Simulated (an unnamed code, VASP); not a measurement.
**Zr16O31: VASP beside the unnamed code**

Wanted: the spread between two codes on one cell, functional and k mesh. The structure shown is the end of the VASP relaxation below.

Calculated with the unnamed code; plane waves, with VASP 6.6.1 beside it; single point at PBEsol.

### 1. The structure

The cell holds 47 atoms: 16 Zr and 31 O. Cell: a = 9.528 Å, b = 8.519 Å, c = 9.528 Å, α = 110.9°, β = 113.7°, γ = 108.2°. It derives from ZrO2. Nearest the centre at fractional (0.573, 0.621, 0.261): O41 at 1.03 Å, Zr1 at 1.89 Å, Zr14 at 1.89 Å, O34 at 2.51 Å, O32 at 2.60 Å, O36 at 2.60 Å, O29 at 2.78 Å, Zr7 at 2.86 Å. The cell carries charge +2.

### 2. VASP: relaxation, PBEsol

This run makes the geometry at which the two programs are then compared.

Lines of VASP's logs that name or quote its potential files are left out.

File INCAR:

```
SYSTEM = Zr16O31
PREC = Normal
ENCUT = 400
EDIFF = 1E-05
NELM = 120
ISMEAR = 0
SIGMA = 0.05
LREAL = Auto
ALGO = Fast
GGA = PS
NELECT = 376
NBANDS = 222
LASPH = .TRUE.
LORBIT = 11
LWAVE = .FALSE.
LCHARG = .FALSE.
KPAR = 6
IBRION = 2
NSW = 60
ISIF = 2
EDIFFG = -0.05
POTIM = 0.4
MAXMIX = 40
ISYM = 0
```

File POSCAR:

```
Zr16O31
1.0
   -6.0006210792      5.2086720887      5.2580410950
    4.2683271920     -5.2086720887      5.2174029244
    6.0006210792      5.2086720887     -5.2580410950
Zr O
16 31
Direct
    0.5830416349      0.4961575709      0.3695893592
    0.0819949682      0.9939179744      0.3669846578
    0.0815663127      0.4916707937      0.8678665246
    0.5800908296      0.9926998673      0.8670195522
    0.8757942458      0.7584441914      0.8378279862
    0.3696561055      0.2494994266      0.8371356098
    0.3747168356      0.7560410809      0.3414559929
    0.8752192702      0.2569045254      0.3392518372
    0.4209558256      0.5083379960      0.6382783400
    0.9163794448      0.0052516634      0.6317108526
    0.9170398252      0.5071737230      0.1333409611
    0.4172464201      0.0020203610      0.1312818716
    0.1302903221      0.2440734820      0.1595543277
    0.6250902156      0.7423106040      0.1611615627
    0.6260931685      0.2465017615      0.6671109289
    0.1237488844      0.7384307727      0.6583382295
    0.0080645723      0.9595648221      0.1177283214
    0.0014835121      0.4584724602      0.6145690808
    0.5090411954      0.9537077737      0.6169181028
    0.6628413103      0.7986584410      0.7997181093
    0.1600721965      0.2982876534      0.8021177938
    0.1589205840      0.7893599141      0.2983396193
    0.6589766479      0.2964949660      0.3017877026
    0.4917014595      0.5439498655      0.8817711430
    0.9909013202      0.0397867869      0.8803822190
    0.9923600087      0.5419010299      0.3807558123
    0.4942748068      0.0452957158      0.3819046781
    0.3370762603      0.2043803204      0.1987885680
    0.8371705815      0.7066251558      0.1966084461
    0.8378568432      0.2050637581      0.6963522208
    0.3339882156      0.7027760162      0.6992606681
    0.8586872722      0.7116757527      0.5967965032
    0.3573923288      0.2129991384      0.5957261254
    0.3609292770      0.7146462496      0.0958430546
    0.8631998353      0.2095193800      0.0960894195
    0.3824258922      0.5321889874      0.3949506584
    0.8811635960      0.0364956392      0.3968393954
    0.8817923727      0.5379897604      0.8961417909
    0.3804012036      0.0352461106      0.8943168894
    0.1370316510      0.2849383574      0.4042157350
    0.5012575274      0.4554078461      0.1153818876
    0.6365566315      0.2861332833      0.9015391597
    0.1390932817      0.7838436093      0.9053899001
    0.6140125376      0.4572948377      0.6017502706
    0.1153605042      0.9684420926      0.6075875801
    0.1146032023      0.4617182657      0.1041507551
    0.6188600681      0.9642284791      0.1058414843
```

File KPOINTS:

```
Automatic mesh
0
Gamma
2 2 2
0 0 0
```

The projector-augmented-wave data sets are Zr_sv and O (PBE family, release 64).

Run with:

```
$ mpirun -np 6 vasp_std
```

Numbers of over 12 decimals in the logs are rounded to 6 here.

The log of the run:

```text
[banner, memory and clock lines left out]
running    6 mpi-ranks, on    1 nodes
[...]
|                                                                             |
|           W    W    AA    RRRRR   N    N  II  N    N   GGGG   !!!           |
|           W    W   A  A   R    R  NN   N  II  NN   N  G    G  !!!           |
|           W    W  A    A  R    R  N N  N  II  N N  N  G       !!!           |
|           W WW W  AAAAAA  RRRRR   N  N N  II  N  N N  G  GGG   !            |
|           WW  WW  A    A  R   R   N   NN  II  N   NN  G    G                |
|           W    W  A    A  R    R  N    N  II  N    N   GGGG   !!!           |
|                                                                             |
|     For optimal performance we recommend to set                             |
|       NCORE = 2 up to number-of-cores-per-socket                            |
|     NCORE specifies how many cores store one orbital (NPAR=cpu/NCORE).      |
|     This setting can greatly improve the performance of VASP for DFT.       |
[...]
WARNING in EDDRMM: call to ZHEGV failed, returncode =   6  3    110
  16 F= -.48675757E+03 E0= -.48675757E+03  d E =-.465397E-02
[...]
WARNING in EDDRMM: call to ZHEGV failed, returncode =   6  3    136
  17 F= -.48675765E+03 E0= -.48675765E+03  d E =-.473077E-02
  18 F= -.48675981E+03 E0= -.48675981E+03  d E =-.216976E-02
  19 F= -.48675984E+03 E0= -.48675984E+03  d E =-.219963E-02
[...]
WARNING in EDDRMM: call to ZHEGV failed, returncode =   6  3    118
WARNING in EDDRMM: call to ZHEGV failed, returncode =   8  4    125
WARNING in EDDRMM: call to ZHEGV failed, returncode =   6  3    174
[...]
WARNING in EDDRMM: call to ZHEGV failed, returncode =   8  4    129
WARNING in EDDRMM: call to ZHEGV failed, returncode =   6  3    186
WARNING in EDDRMM: call to ZHEGV failed, returncode =   8  4    129
[...]
WARNING in EDDRMM: call to ZHEGV failed, returncode =   6  3    135
WARNING in EDDRMM: call to ZHEGV failed, returncode =   6  3    179
  20 F= -.48676113E+03 E0= -.48676113E+03  d E =-.128993E-02
 trial-energy change:   -0.001290  1 .order   -0.001275   -0.002254   -0.000295
 step:   1.4840(harm=  1.4840)  dis= 0.00393  next Energy=  -486.761142 (dE=-0.130E-02)
 reached required accuracy - stopping structural energy minimisation
```

Hardware: 6 MPI ranks of Intel Xeon 6975P-C (Granite Rapids), shared host.

From OUTCAR (step 2):

```text
  Total      -35.8019296    -38.7935869    -38.9582056     -1.0263231      2.9156624      1.0547380
  in kB     -102.4414926   -111.0016411   -111.4726712     -2.9366592      8.3427013      3.0179640
  external PRESSURE =    -108.3052683 kB  Pullay stress =       0.0000000 kB

 POSITION                                       TOTAL-FORCE (eV/Angst)
 -----------------------------------------------------------------------------------
      0.70663      2.46755      3.57749         0.015052      0.009341     -0.015464
      5.96803     -2.85011      3.66597         0.020119      0.002861      0.015959
      6.84912      2.35958     -1.54508        -0.005109      0.007766     -0.020732
      5.93675      2.38829      3.68754        -0.001956      0.010382      0.018977
      3.05537      4.96120      4.12676        -0.006984      0.008189     -0.016145
      3.86463      5.02981     -1.10236        -0.001827      0.005334      0.013920
      3.11663     -0.32681      4.05210         0.006833     -0.003641     -0.025022
     -2.12724      5.00433      4.12809         0.006396     -0.000549     -0.001114
      3.41383      2.79759      1.53062        -0.009922     -0.015535     -0.006294
     -1.58704      8.15133      1.67438         0.004338     -0.025649     -0.003793
     -2.54655      2.80673      6.72413        -0.028172     -0.015482     -0.005414
      2.54893     -2.37940      6.69583         0.021621     -0.012651      0.019795
      1.25722      0.22021      1.08850         0.004844     -0.009505      0.007071
      0.22317      0.12672      6.39805         0.005113      0.012187     -0.013452
[...]
-----------------------------------------------------------------------------------
    total drift:                                0.003344     -0.001750      0.000047

  FREE ENERGIE OF THE ION-ELECTRON SYSTEM (eV)
  ---------------------------------------------------
  free  energy   TOTEN  =      -486.7611347145 eV

  energy  without entropy=     -486.7611347145  energy(sigma->0) =     -486.76113471

 reached required accuracy - stopping structural energy minimisation

[... 2 further parts left out ...]
```

The cell is charged against a uniform background. The gap is read on the k-mesh alone, so it is an upper bound where the band edges lie off the mesh. The PAW data sets were made with PBE, which is usual practice but a small mismatch for other functionals.

### 3. The unnamed code: single point, PBEsol

The unnamed code runs on its default PAW (the set named soft_2) files.

The same cell, functional, mesh and smearing now go to the unnamed code, which takes its cutoff from its data sets.

File input.yaml:

```yaml
crystal:
  lattice:
    - [-6.00062108, 5.20867209, 5.2580411]
    - [4.26832719, -5.20867209, 5.21740292]
    - [6.00062108, 5.20867209, -5.2580411]
  atoms:
    - { symbol: Zr, position: [0.57887217, 0.46850929, 0.36337499] }
    - { symbol: Zr, position: [0.07885096, 0.99307051, 0.3670346] }
    - { symbol: Zr, position: [0.08150226, 0.49751036, 0.86901809] }
    - { symbol: Zr, position: [0.58375327, 0.99241904, 0.86718754] }
    - { symbol: Zr, position: [0.87160323, 0.75958784, 0.84047287] }
    - { symbol: Zr, position: [0.37898958, 0.25498375, 0.84165411] }
    - { symbol: Zr, position: [0.35687798, 0.75724482, 0.33762276] }
    - { symbol: Zr, position: [0.87391187, 0.25276001, 0.33961754] }
    - { symbol: Zr, position: [0.41605193, 0.50482498, 0.62587517] }
    - { symbol: Zr, position: [0.94182017, 0.03167632, 0.65480927] }
    - { symbol: Zr, position: [0.91078022, 0.50155812, 0.12963452] }
    - { symbol: Zr, position: [0.41216773, 0.99685286, 0.12787019] }
    - { symbol: Zr, position: [0.12559142, 0.24450246, 0.16118846] }
    - { symbol: Zr, position: [0.62341523, 0.73609653, 0.13700987] }
    - { symbol: Zr, position: [0.62524559, 0.24100021, 0.65876694] }
    - { symbol: Zr, position: [0.12709187, 0.73916106, 0.65629704] }
    - { symbol: O, position: [0.99882951, 0.95533842, 0.11715465] }
    - { symbol: O, position: [0.00273787, 0.45451512, 0.61659656] }
    - { symbol: O, position: [0.51022907, 0.95377177, 0.61695169] }
    - { symbol: O, position: [0.65913409, 0.79136747, 0.79979476] }
    - { symbol: O, position: [0.17407899, 0.3040563, 0.81552283] }
    - { symbol: O, position: [0.15546899, 0.79301242, 0.30096865] }
    - { symbol: O, position: [0.65758165, 0.28118096, 0.29595149] }
    - { symbol: O, position: [0.49779698, 0.53843387, 0.87553349] }
    - { symbol: O, position: [0.00198371, 0.04645134, 0.88985677] }
    - { symbol: O, position: [0.98718398, 0.5399374, 0.37989798] }
    - { symbol: O, position: [0.49419529, 0.03777881, 0.38215376] }
    - { symbol: O, position: [0.33387154, 0.19591841, 0.20213557] }
    - { symbol: O, position: [0.83805688, 0.70567235, 0.19629606] }
    - { symbol: O, position: [0.84019469, 0.20564006, 0.6990911] }
    - { symbol: O, position: [0.33639899, 0.70438123, 0.6971868] }
    - { symbol: O, position: [0.83504804, 0.72887489, 0.57838048] }
    - { symbol: O, position: [0.36019777, 0.21253096, 0.59555027] }
    - { symbol: O, position: [0.36523722, 0.7157597, 0.10307498] }
    - { symbol: O, position: [0.86008753, 0.21253312, 0.09547731] }
    - { symbol: O, position: [0.39131209, 0.54385636, 0.3962059] }
    - { symbol: O, position: [0.86931045, 0.02391808, 0.3985375] }
    - { symbol: O, position: [0.88005719, 0.53509959, 0.89603519] }
    - { symbol: O, position: [0.38370224, 0.0379979, 0.90077628] }
    - { symbol: O, position: [0.13681003, 0.28561678, 0.40502987] }
    - { symbol: O, position: [0.51550609, 0.48858358, 0.14231429] }
    - { symbol: O, position: [0.63569252, 0.28366487, 0.9028804] }
    - { symbol: O, position: [0.13392759, 0.78211172, 0.89780364] }
    - { symbol: O, position: [0.61931122, 0.46223672, 0.60303465] }
    - { symbol: O, position: [0.12660739, 0.97019461, 0.60960269] }
    - { symbol: O, position: [0.11320868, 0.46365114, 0.10269914] }
    - { symbol: O, position: [0.61613724, 0.96068413, 0.09754297] }
total_charge: 2
hamiltonian:
  xc: pbesol
  pseudopotentials: { kind: paw }
kpoints:
  mp_grid: { grid: [2, 2, 2] }
scf:
  occupations: { method: gaussian, width: 0.05 }
  n_extra_bands: 15
output:
  forces: true
  eigenvalues: true
```

Run with:

```
$ dft run input.yaml --threads 8 --pin off --max-ram 18432MiB --backend cpu --events-out ev --progress --plain --runs-dir out
```

The log of the run:

```text
scf.n_extra_bands = 15 over 188 filled bands (N_el = 376.0): the run solves 203 bands
Engine: dft, aarch64-unknown-linux-gnu
Pseudopotentials: kind: paw
Pseudopotential: Zr, paw, valence charge 12, recommended cutoff 420 eV (normal), Zr.paw
Pseudopotential: O, paw, valence charge 6, recommended cutoff 420 eV (normal), O.paw
Functional definition: PBEsol
  exchange = pbesol_x
  correlation = pbesol_c
Crystal: 47 atoms, lattice volume = 559.940 Å³
Basis set: ecut = 420 eV, 10929 PW (Γ), exchange–correlation on 128×120×128 points (8 copies of the dense FFT grid, shifted against one another)
Bands: 203, of which v1, the nominal top of the filled ones, is band 188 counted from 1 (187 counted from 0)
Symmetry: 1 space group operations
Space group: P1 (ITA 1), of the structure as read, at distance tolerance 8.2e-5 Å
k-points: 8
Non-local potential: Zr, projectors of the file, l = 0: 3, l = 1: 2, l = 2: 2, l = 3: 2
Non-local potential: O, projectors of the file, l = 0: 2, l = 1: 2, l = 2: 1
PAW form: soft (Blöchl's): semilocal exchange-correlation on the pseudo side does not see the compensation charge
PAW frozen core: Zr, regenerated for the run's functional, and the local potential with it (the file was generated under x = pbe(κ = 0.804, μ = 0.219515), c = pbe(β = 0.066725))
PAW frozen core: O, regenerated for the run's functional, and the local potential with it (the file was generated under x = pbe(κ = 0.804, μ = 0.219515), c = pbe(β = 0.066725))
PAW one-centre angular grid: Zr, 590 points (default); XC on 64 Gauss nodes
PAW one-centre angular grid: O, 110 points (default); XC on 64 Gauss nodes
Initial density: superposition of atomic densities (neutral atoms scaled as one to the charged cell's electrons: chi_scale 0, normalization atom), corrected by the library's trained network
Initial wavefunctions: pseudopotential atomic-orbital guess
Functional: x = pbesol(κ = 0.804, μ = 0.123457), c = pbesol(β = 0.046)
SCF iter   1: F=—  HF=-83553.872572 eV  |F-HF|=—  |Δ(HF+E_count)|=         —  Δρ=1.02e-2  dr2=8.04e-1  ethr=1.77e-3  ⟨swp⟩=5.0  Hψ=6407  notcnv=0
preconditioner: auto → Resta (q_TF=auto, 2.553 Å⁻¹)  ε∞=4.5  [insulator: Δε(μ)=3.250 eV  Ē_g=15.628 eV  σ=0.050 eV  W_gap=1.00  n_scr=160 (ndim 8)  ℏωp=29.1 eV  f_vac=0.025  D(μ)=0.00/eV (n_scr^D=0)  ε∞_Penn≈4.5]
SCF iter   2: F=—  HF=-83553.706112 eV  |F-HF|=—  |Δ(HF+E_count)|=   1.66e-1  Δρ=3.92e-3  dr2=1.31e-1  ethr=2.14e-4  ⟨swp⟩=3.0  Hψ=2815  notcnv=0  defer=63
SCF iter   3: F=—  HF=-83553.684901 eV  |F-HF|=—  |Δ(HF+E_count)|=   2.12e-2  Δρ=1.79e-3  dr2=4.33e-2  ethr=3.49e-5  ⟨swp⟩=2.0  Hψ=2299  notcnv=0  defer=63
SCF iter   4: F=—  HF=-83553.678105 eV  |F-HF|=—  |Δ(HF+E_count)|=   6.80e-3  Δρ=6.15e-4  dr2=3.56e-3  ethr=1.15e-5  ⟨swp⟩=2.0  Hψ=2772  notcnv=0  defer=63
SCF iter   5: F=—  HF=-83553.678759 eV  |F-HF|=—  |Δ(HF+E_count)|=   6.53e-4  Δρ=5.54e-4  dr2=1.53e-3  ethr=9.48e-7  ⟨swp⟩=2.0  Hψ=2548  notcnv=0  defer=63
SCF iter   6: F=—  HF=-83553.678600 eV  |F-HF|=—  |Δ(HF+E_count)|=   1.59e-4  Δρ=1.39e-4  dr2=1.13e-4  ethr=4.06e-7  ⟨swp⟩=2.0  Hψ=2552  notcnv=0  defer=63
SCF iter   7: F=—  HF=-83553.678662 eV  |F-HF|=—  |Δ(HF+E_count)|=   6.24e-5  Δρ=3.40e-5  dr2=7.85e-6  ethr=3.02e-8  ⟨swp⟩=2.0  Hψ=2410  notcnv=0  defer=63
SCF iter   8: F=—  HF=-83553.677920 eV  |F-HF|=—  |Δ(HF+E_count)|=   7.42e-4  Δρ=2.94e-5  dr2=4.19e-6  ethr=2.09e-9  ⟨swp⟩=2.0  Hψ=2886  notcnv=0  defer=63
SCF iter   9: F=—  HF=-83553.677920 eV  |F-HF|=—  |Δ(HF+E_count)|=   4.19e-7  Δρ=6.22e-6  dr2=2.42e-7  ethr=1.11e-9  ⟨swp⟩=2.0  Hψ=2544  notcnv=0  defer=63
SCF iter  10: F=-83553.677920 eV  HF=-83553.677920 eV  |F-HF|=3.57e-9  |Δ(HF+E_count)|=   1.58e-7  Δρ=1.66e-6  dr2=2.04e-8  ethr=2.66e-11  ⟨swp⟩=11.0  Hψ=5900  notcnv=0
SCF 1 converged in 10 iterations: F = -83553.677920 eV  dr2 = 2.04e-8
  greatest PAW one-centre occupation: 0.996 electrons in one spin orbital (limit 2), on the Zr atom at site 6 (counted from 0), in its partial waves of l = 0
SCF converged after 10 iterations
Free energy (F): -83553.677920 eV
Harris-Foulkes:  -83553.677920 eV  (|F-HF|=3.57e-9)
Internal energy: -83553.677920 eV  (E = F + TS)
E sigma→0 (E₀):  -83553.677920 eV
Fermi energy:    11.837630 eV
--- Per-component energies (eV) ---
  E_band       = -1547.456188
  E_kinetic    = 10769.248632
  E_local      = -20557.717085  (includes V_loc(G=0)·N_el)
  E_nonlocal   = 2726.820871
  E_hartree    = 6928.654713
  E_xc         = -4840.638401
  E_vxc        = -5963.001158  (∫ρ·V_xc dr)
  E_paw        = -51100.939232  (= ΣΔE_a)
  E_vpaw       = -2380.195917  (= ΣTr[D̂ρ^β])
  E_aug_tail   = 0.076673  (compensation charges beyond the density's cutoff)
  E_ewald      = -27482.929543
  E_core_change = 3.745452  (= ΣΔE_core)
  E_smearing   = -0.000000  (= −TS)
  E_closure    = 0.000000  (closes the sum)
  E_deformation_potential = 40.443592  (in the stress; not in F)
  Σ components = -83553.677920   (vs F -83553.677920, Δ=0.00e0)
--- Forces (eV/Å), atoms counted from 1 ---
  atom   1  Zr    -0.01614761     0.00996384    -0.03732563
  atom   2  Zr     0.00690290    -0.01412969     0.00725166
  atom   3  Zr    -0.00700188    -0.01382505    -0.03044118
  atom   4  Zr    -0.01093819    -0.00199352     0.01016845
  atom   5  Zr     0.01831271    -0.01391584    -0.01089666
  atom   6  Zr    -0.01081613    -0.01690957     0.01589229
  atom   7  Zr     0.05291481    -0.05593239    -0.02762249
  atom   8  Zr     0.01989650    -0.01812166     0.01283016
  atom   9  Zr    -0.00794108    -0.00049113     0.00557447
  atom  10  Zr     0.03471155     0.00506652     0.03160962
  atom  11  Zr    -0.02276109     0.00040647     0.00120191
  atom  12  Zr     0.03077043    -0.00065465     0.02974939
  atom  13  Zr    -0.01402199    -0.00013611    -0.00697225
  atom  14  Zr    -0.04910320     0.01153313    -0.02050404
  atom  15  Zr    -0.00264838     0.02080728     0.02010246
  atom  16  Zr    -0.03218996     0.04917208    -0.00498461
  atom  17  O      0.00780787     0.01301464    -0.01377083
  atom  18  O     -0.00011147    -0.01241009     0.03931673
  atom  19  O      0.00599909     0.00808050     0.01076985
  atom  20  O     -0.02190096     0.00787361     0.01952297
  atom  21  O     -0.03869567    -0.03016938    -0.02061988
  atom  22  O     -0.03260743     0.03703720     0.00737343
  atom  23  O      0.02363653    -0.02033349    -0.02719884
  atom  24  O      0.03518057     0.02019076    -0.00146972
[...]
atom  40  O     -0.01309914     0.00759087    -0.00076370
  atom  41  O     -0.00846529     0.00028012     0.01868385
  atom  42  O     -0.01667527     0.01186150    -0.00066008
  atom  43  O     -0.03377399     0.01439439     0.01140623
  atom  44  O      0.01092000     0.00674799    -0.01164191
  atom  45  O      0.02861913    -0.00721870    -0.00494121
  atom  46  O      0.02782465     0.00435698    -0.00497411
  atom  47  O     -0.00628067     0.00161155     0.00845653
  max |Σ_I F_I| component: 2.05e-5 eV/Å
--- Band table (eV; the first three rows and the last of 8) ---
  k-point 0: bands = [... 184 lower, 9.8369, 9.8673, 10.0458, 10.2786, 13.3966, 14.1024, 14.1845, 14.3518, ... 11 higher]
  k-point 1: bands = [... 184 lower, 9.8258, 9.8850, 10.0033, 10.0387, 13.4725, 14.1696, 14.2975, 14.3551, ... 11 higher]
  k-point 2: bands = [... 184 lower, 9.8428, 9.9091, 10.1115, 10.1471, 13.5513, 14.0625, 14.2234, 14.3772, ... 11 higher]
  k-point 7: bands = [... 184 lower, 9.8283, 9.8790, 9.9185, 10.2028, 13.5021, 14.0048, 14.3017, 14.3570, ... 11 higher]
```

Run time: 20 s. Hardware: 8 threads of Arm Neoverse N1, shared host; peak memory 4.4 GiB.

### 4. Side by side

Known differences besides the PAW data sets themselves: the cutoff is 420 eV in the unnamed code and 400 eV in VASP (PREC = Normal, projectors in real space); the unnamed code makes its cores anew for this functional, VASP keeps those of its PBE data sets. Total energies have different zeros and are not compared.

Both answers:

| quantity | unnamed code | VASP | difference |
| --- | --- | --- | --- |
| gap on the k mesh (eV) | 3.118 | 3.120 | -0.002 |

At this near-relaxed geometry the largest component of a force difference is 54 meV/Å.

### 5. What moves the difference

The difference is large enough to ask for its cause, so further runs change the set-up of one program at a time, as the table lists.

| run | r.m.s. force difference (meV/Å) |
| --- | --- |
| as above | 16 |
| cores kept as stored, as VASP does, whose cores stay as stored | 15 |
| unnamed code's larger PAW set (cutoff 900 eV) | 17 |
| norm-conserving potentials (cutoff 1143 eV) | 20 |

Wall times of the further runs, in the table's order: the unnamed code 20 s, the unnamed code 80 s and the unnamed code 94 s, on 8 threads of Arm Neoverse N1, shared host.

### 6. Results

* r.m.s. force difference (single point, PBEsol): 16 meV/Å

The r.m.s. force difference is 16 meV/Å (single point, PBEsol), beyond the 12 meV/Å picked in this series as the mark of a large difference. For single point, PBEsol: no further run halves the r.m.s. force difference; only the unnamed code's side was varied, and the unnamed code's runs with other potentials lie closer to each other than to VASP, which for this quantity points to VASP's side; this was not tested here. Differences of this kind measure data sets and numerical settings, not the functional's error against experiment.

[Lines on the potential files, build, host, timing and source positions are cut from VASP's logs without a mark.]

[Logs are printed without paths, hosts, clocks, repeated set-up lines and the standing remarks that a program may print on its own settings, such as how far it seeks lower states.]

[Hosts, paths, dates, database ids (printed as entryN), source tags and the programs' standing remarks are cut or masked in the printed files.]
